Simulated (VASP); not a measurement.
# Na4B in VASP: relaxation of the atoms with PBEsol

Aim: the relaxation of the atoms of Na4B with PBEsol.

Program: VASP 6.6.1. These are calculated values, not measurements. Logs are shortened: lines on timing, memory, paths and dates and some standing lists are left out, and cuts for length are marked.

**1. The cell of the first run**

The cell holds a slab with vacuum, 5 atoms: a = 3.720 Å, b = 3.720 Å, c = 28.093 Å, α = 90.00°, β = 90.00°, γ = 120.00°.

**2. Relaxation of the atoms, PBEsol**

File INCAR:

```
SYSTEM = Na4B
ALGO = Normal ; DIPOL = 0.5 0.5 0.515
EDIFF = 1E-6 ; EDIFFG = -0.02
ENCUT = 520 ; GGA = PS
IBRION = 2 ; IDIPOL = 3
ISIF = 2 ; ISMEAR = 0
LASPH = .True. ; LCHARG = .False.
LDIPOL = .True. ; LREAL = .False.
LWAVE = .False. ; NELM = 60
NSW = 45 ; PREC = Accurate
SIGMA = 0.1
```

File KPOINTS:

```
k-points
0
Gamma
  9 9 1
  0 0 0
```

File POSCAR:

```
Na4B
1.0
    3.7196409407      0.0000000000      0.0000000000
   -1.8598204703      3.2213035476      0.0000000000
    0.0000000000      0.0000000000     28.0925764669
Na B
4 1
Selective dynamics
Direct
    0.6666666667      0.3333333333      0.3025710373  F F F
    0.3333333333      0.6666666667      0.4104592840  F F F
    0.6666666667      0.3333333333      0.5183475307  F F F
    0.3333333333      0.6666666667      0.6262357775  F F F
    0.3333333333      0.6666666667      0.7152272591  F F T
```

Potentials or basis: VASP PAW PBE potentials, release 64 (Na_pv, B).

Started as:

```sh
$ cat potpaw_PBE.64/Na_pv/POTCAR potpaw_PBE.64/B/POTCAR > POTCAR
$ mpirun -np 1 vasp_std > vasp.out
```

OUTCAR:

```text
SYSTEM = Na4B
   EDIFF = 1E-6
   EDIFFG = -0.02
   ENCUT = 520
   GGA = PS
   IBRION = 2
   ISIF = 2
   ISMEAR = 0
   LASPH = .True.
   LREAL = .False.
   NELM = 60
   NSW = 45
   PREC = Accurate

 ion  position               nearest neighbor table
   1  0.667  0.333  0.303-
   2  0.333  0.667  0.410-
   3  0.667  0.333  0.518-
   4  0.333  0.667  0.626-
   5  0.333  0.667  0.715-

  LATTYP: Found a hexagonal cell.
 ALAT       =     3.7196409407
 C/A-ratio  =     7.5524968444

  Lattice vectors:

 A1 = (   3.7196409407,   0.0000000000,   0.0000000000)
 A2 = (  -1.8598204703,   3.2213035476,   0.0000000000)
 A3 = (   0.0000000000,   0.0000000000,  28.0925764669)

Analysis of symmetry for initial positions (statically):
=====================================================================
 Subroutine PRICEL returns:
 Original cell was already a primitive cell.

 Routine SETGRP: Setting up the symmetry group for a
 hexagonal supercell.

 Subroutine GETGRP returns: Found  6 space group operations
 (whereof  6 operations were pure point group operations)
 out of a pool of 24 trial point group operations.

The static configuration has the point symmetry C_3v.

Analysis of symmetry for dynamics (positions and initial velocities):
=====================================================================
 Subroutine PRICEL returns:
 Original cell was already a primitive cell.

 Routine SETGRP: Setting up the symmetry group for a
 hexagonal supercell.

 Subroutine GETGRP returns: Found  6 space group operations
 (whereof  6 operations were pure point group operations)
 out of a pool of 24 trial point group operations.

The dynamic configuration has the point symmetry C_3v.

Analysis of constrained symmetry for selective dynamics:
=====================================================================
 Subroutine PRICEL returns:
 Original cell was already a primitive cell.

 Routine SETGRP: Setting up the symmetry group for a
 hexagonal supercell.

 Subroutine GETGRP returns: Found  6 space group operations
 (whereof  6 operations were pure point group operations)
 out of a pool of 24 trial point group operations.

The constrained configuration has the point symmetry C_3v.

 Subroutine INISYM returns: Found  6 space group operations
 (whereof  6 operations are pure point group operations),
 and found     1 'primitive' translations

----------------------------------------------------------------------------------------

                                     Primitive cell

  volume of cell :     336.6079

  direct lattice vectors                    reciprocal lattice vectors
     3.719640941  0.000000000  0.000000000     0.268843153  0.155216667  0.000000000
    -1.859820470  3.221303548  0.000000000     0.000000000  0.310433334  0.000000000
     0.000000000  0.000000000 28.092576467     0.000000000  0.000000000  0.035596593

  length of vectors
     3.719640941  3.719640941 28.092576467     0.310433334  0.310433334  0.035596593

  position of ions in fractional coordinates (direct lattice)
     0.666666667  0.333333333  0.302571037
     0.333333333  0.666666667  0.410459284
     0.666666667  0.333333333  0.518347531
     0.333333333  0.666666667  0.626235777
     0.333333333  0.666666667  0.715227259

  ion indices of the primitive-cell ions
   primitive index   ion index
                 1           1
                 2           2
                 3           3
                 4           4
                 5           5

----------------------------------------------------------------------------------------

 KPOINTS: k-points

Automatic generation of k-mesh.
 Grid dimensions read from file:
 generate k-points for:    9    9    1

 Generating k-lattice:

  Cartesian coordinates                     Fractional coordinates (reciprocal lattice)
     0.029871461  0.017246296  0.000000000     0.111111111  0.000000000  0.000000000
     0.000000000  0.034492593  0.000000000     0.000000000  0.111111111  0.000000000
     0.000000000  0.000000000  0.035596593     0.000000000  0.000000000  1.000000000

  Length of vectors
     0.034492593  0.034492593  0.035596593

  Shift w.r.t. Gamma in fractional coordinates (k-lattice)
     0.000000000  0.000000000  0.000000000

 Subroutine IBZKPT returns following result:
 ===========================================

 Found     12 irreducible k-points:

 Following reciprocal coordinates:
            Coordinates               Weight
  0.000000  0.000000  0.000000      1.000000
  0.111111  0.000000  0.000000      6.000000
  0.222222  0.000000  0.000000      6.000000
  0.333333  0.000000  0.000000      6.000000
  0.444444  0.000000  0.000000      6.000000
  0.111111  0.111111  0.000000      6.000000
  0.222222  0.111111  0.000000     12.000000
  0.333333  0.111111  0.000000     12.000000
  0.444444  0.111111  0.000000      6.000000
  0.222222  0.222222  0.000000      6.000000
  0.333333  0.222222  0.000000     12.000000
  0.333333  0.333333  0.000000      2.000000
   k-points           NKPTS =     12   k-points in BZ     NKDIM =     12   number of bands    NBANDS=     19
   number of dos      NEDOS =    301   number of ions     NIONS =      5
   total plane-waves  NPLWV = 164640
   dimension x,y,z NGX =    28 NGY =   28 NGZ =  210
   dimension x,y,z NGXF=    56 NGYF=   56 NGZF=  420
   ions per type =               4   1
   NGX,Y,Z   is equivalent  to a cutoff of  12.51, 12.51, 12.43 a.u.
   NGXF,Y,Z  is equivalent  to a cutoff of  25.03, 25.03, 24.85 a.u.
 SYSTEM =  Na4B
   PREC   = accura    normal or accurate (medium, high low for compatibility)
   ISTART =      0    job   : 0-new  1-cont  2-samecut
   ICHARG =      2    charge: 1-file 2-atom 10-const
   ISPIN  =      1    spin polarized calculation?
   LNONCOLLINEAR =      F non collinear calculations
   LSORBIT =      F    spin-orbit coupling
   LASPH  =      T    aspherical Exc in radial PAW
   ENCUT  =  520.0 eV  38.22 Ry    6.18 a.u.   6.92  6.92 52.23*2*pi/ulx,y,z
   NELM   =     60;   NELMIN=  2; NELMDL= -5     # of ELM steps
   EDIFF  = 0.1E-05   stopping-criterion for ELM
   LREAL  =      F    real-space projection
   EDIFFG = -.2E-01   stopping-criterion for IOM
   NSW    =     45    number of steps for IOM
   IBRION =      2    ionic relax: 0-MD 1-quasi-New 2-CG
   NFREE  =      1    steps in history (QN), initial steepest desc. (CG)
   ISIF   =      2    stress and relaxation
   ISYM   =      2    0-nonsym 1-usesym 2-fastsym
   POTIM  = 0.5000    time-step for ionic-motion
   TEBEG  =    0.0;   TEEND  =   0.0 temperature during run
   PSTRESS=    0.0 pullay stress
   NELECT =      31.0000    total number of electrons
   NUPDOWN=      -1.0000    fix difference up-down
   EMIN   =  10.00;   EMAX   =-10.00  energy-range for DOS
   EFERMI =   0.00;   METHOD = LEGACY
   ISMEAR =     0;   SIGMA  =   0.10  broadening in eV -4-tet -1-fermi 0-gaus
   EFERMI_NEDOS =   21; number of points for ismear=-14 and -15
   IALGO  =     38    algorithm
   IMIX   =      4    mixing-type and parameters
     AMIX     =   0.40;   BMIX     =  1.00
     AMIX_MAG =   1.60;   BMIX_MAG =  1.00
  volume/ion in A,a.u.               =      67.32       454.31
  Fermi-wavevector in a.u.,A,eV,Ry     =   0.739300  1.397074  7.436459  0.546564
  Thomas-Fermi vector in A             =   1.833430
   LORBIT       =      0    0 simple, 1 ext, 2 COOP (PROOUT), +10 PAW based schemes
   GGA     = PS    functional components
   LHFCALC =     F    Hartree Fock is set to
   AEXX    =    0.0000 exact exchange contribution
   IVDW    =     0    specifies the selected vdW correction
   LEPSILON=     F    determine dielectric tensor
   LRPA    =     F    only Hartree local field effects (RPA)
 conjugate gradient relaxation of ions
 non-spin polarized calculation
 Gauss-broadening in eV      SIGMA  =   0.10
  energy-cutoff  :      520.00
  volume of cell :      336.61
 maximum number of plane-waves:      9103
 NGX is ok and might be reduce to    28
   NGX = 13   NGY = 13   NGZ =105

--------------------------------------- Ionic step        1  -------------------------------------------

 number of electron      30.9999982 magnetization

 Free energy of the ion-electron system (eV)
  ---------------------------------------------------
  ext. energy  EPLUGINS =         0.00000000
  ---------------------------------------------------
  free energy    TOTEN  =        -6.98340087 eV

  energy without entropy =       -6.96711616  energy(sigma->0) =       -6.97525852

------------------------ aborting loop because EDIFF is reached ----------------------------------------

  FORCE on cell =-STRESS in cart. coord.  units (eV):
  Direction    XX          YY          ZZ          XY          YZ          ZX
  --------------------------------------------------------------------------------------
  -------------------------------------------------------------------------------------
  Total       -2.0474678     -2.0474678      0.6314845     -0.0000000     -0.0000000     -0.0000000
  in kB       -9.7454840     -9.7454840      3.0057233     -0.0000000     -0.0000000     -0.0000000
  external PRESSURE =      -5.4950815 kB  Pullay stress =       0.0000000 kB
[... 102 lines left out ...]
  energy  without entropy=       -6.9748568735  energy(sigma->0) =       -6.98272954

--------------------------------------- Ionic step        4  -------------------------------------------

 number of electron      30.9999982 magnetization

 dipolmoment           0.000000      0.000000      0.127962 electrons x Angstroem

 Free energy of the ion-electron system (eV)
  ---------------------------------------------------
  ext. energy  EPLUGINS =         0.00000000
  ---------------------------------------------------
  free energy    TOTEN  =        -6.99467576 eV

  energy without entropy =       -6.97964950  energy(sigma->0) =       -6.98716263

 E-fermi :  -1.8541     XC(G=0):  -3.8721

 val. band max:       -1.9182931318   @ k =   0.3333   0.1111   0.0000
 cond. band min:      -1.8269196590   @ k =   0.2222   0.0000   0.0000
 fundamental gap:      0.0913734728
 Fermi energy:        -1.8540512995

 k-point     1 :       0.0000    0.0000    0.0000
  band No.  band energies     occupation
      1     -26.8085      2.00000
      2     -26.7754      2.00000
      3     -26.7754      2.00000
      4     -26.6532      2.00000
      5     -26.6363      2.00000
      6     -26.6363      2.00000
[... 11 lines left out ...]
     18      -1.5072      0.00000
     19      -0.0534      0.00000
[... 227 lines left out ...]
      5     -26.6565      2.00000
      6     -26.6474      2.00000
[... 11 lines left out ...]
     18      -0.1396      0.00000
     19      -0.1251      0.00000

------------------------ aborting loop because EDIFF is reached ----------------------------------------

 vacuum level on the upper side and lower side of the slab       (xc-potential included)         0.857        -1.086

  FORCE on cell =-STRESS in cart. coord.  units (eV):
  Direction    XX          YY          ZZ          XY          YZ          ZX
  --------------------------------------------------------------------------------------
  -------------------------------------------------------------------------------------
  Total       -2.0420438     -2.0420438      0.1041822     -0.0000000      0.0000000     -0.0000000
  in kB       -9.7196670     -9.7196670      0.4958835     -0.0000000      0.0000000     -0.0000000
  external PRESSURE =      -6.3144835 kB  Pullay stress =       0.0000000 kB

 VOLUME and BASIS-vectors are now :
 -----------------------------------------------------------------------------
  energy-cutoff  :      520.00
  volume of cell :      336.61
      direct lattice vectors                 reciprocal lattice vectors
     3.719640941  0.000000000  0.000000000     0.268843153  0.155216667  0.000000000
    -1.859820470  3.221303548  0.000000000     0.000000000  0.310433334  0.000000000
     0.000000000  0.000000000 28.092576467     0.000000000  0.000000000  0.035596593
[... 11 lines left out ...]
  FREE ENERGIE OF THE ION-ELECTRON SYSTEM (eV)
  ---------------------------------------------------
  free  energy   TOTEN  =        -6.9946757595 eV

  energy  without entropy=       -6.9796494964  energy(sigma->0) =       -6.98716263

 reached required accuracy - stopping structural energy minimisation

 vacuum level on the upper side and lower side of the slab         3.012         0.974
```

Wall time 5.8 min (1 thread of Intel Xeon 8259CL, shared host); peak memory 0.47 GiB.

What came out:

| Quantity | Value |
| --- | --- |
| Free energy | -6.9947 eV |
| Energy gained by relaxing | 2.3 meV/atom |
| Ionic steps | 4 |
| Band gap on the k mesh | zero (an odd number of electrons rules out a gap without spin polarisation) |

The path:
```tsv
step	energy change (eV)	largest force on free atoms (eV/Å)	pressure (GPa)
1	0.0000	0.2186	-0.55
2	-0.0022	0.1941	-0.56
3	-0.0072	0.1252	-0.59
4	-0.0113	0.0078	-0.63
```

Final structure:
```cif
data_structure
_symmetry_space_group_name_H-M 'P 1'
_symmetry_Int_Tables_number 1
_cell_length_a 3.7196
_cell_length_b 3.7196
_cell_length_c 28.0926
_cell_angle_alpha 90.000
_cell_angle_beta 90.000
_cell_angle_gamma 120.000
_cell_volume 336.61
loop_
_atom_site_label
_atom_site_type_symbol
_atom_site_fract_x
_atom_site_fract_y
_atom_site_fract_z
_atom_site_occupancy
Na1 Na 0.66667 0.33333 0.30257 1
Na2 Na 0.33333 0.66667 0.41046 1
Na3 Na 0.66667 0.33333 0.51835 1
Na4 Na 0.33333 0.66667 0.62624 1
B1 B 0.33333 0.66667 0.71898 1
```

Caveat: the PAW data sets were made with another functional, which shifts forces and pressure a little.

The gap in the log of VASP goes by the Fermi energy; the results here count the filled bands.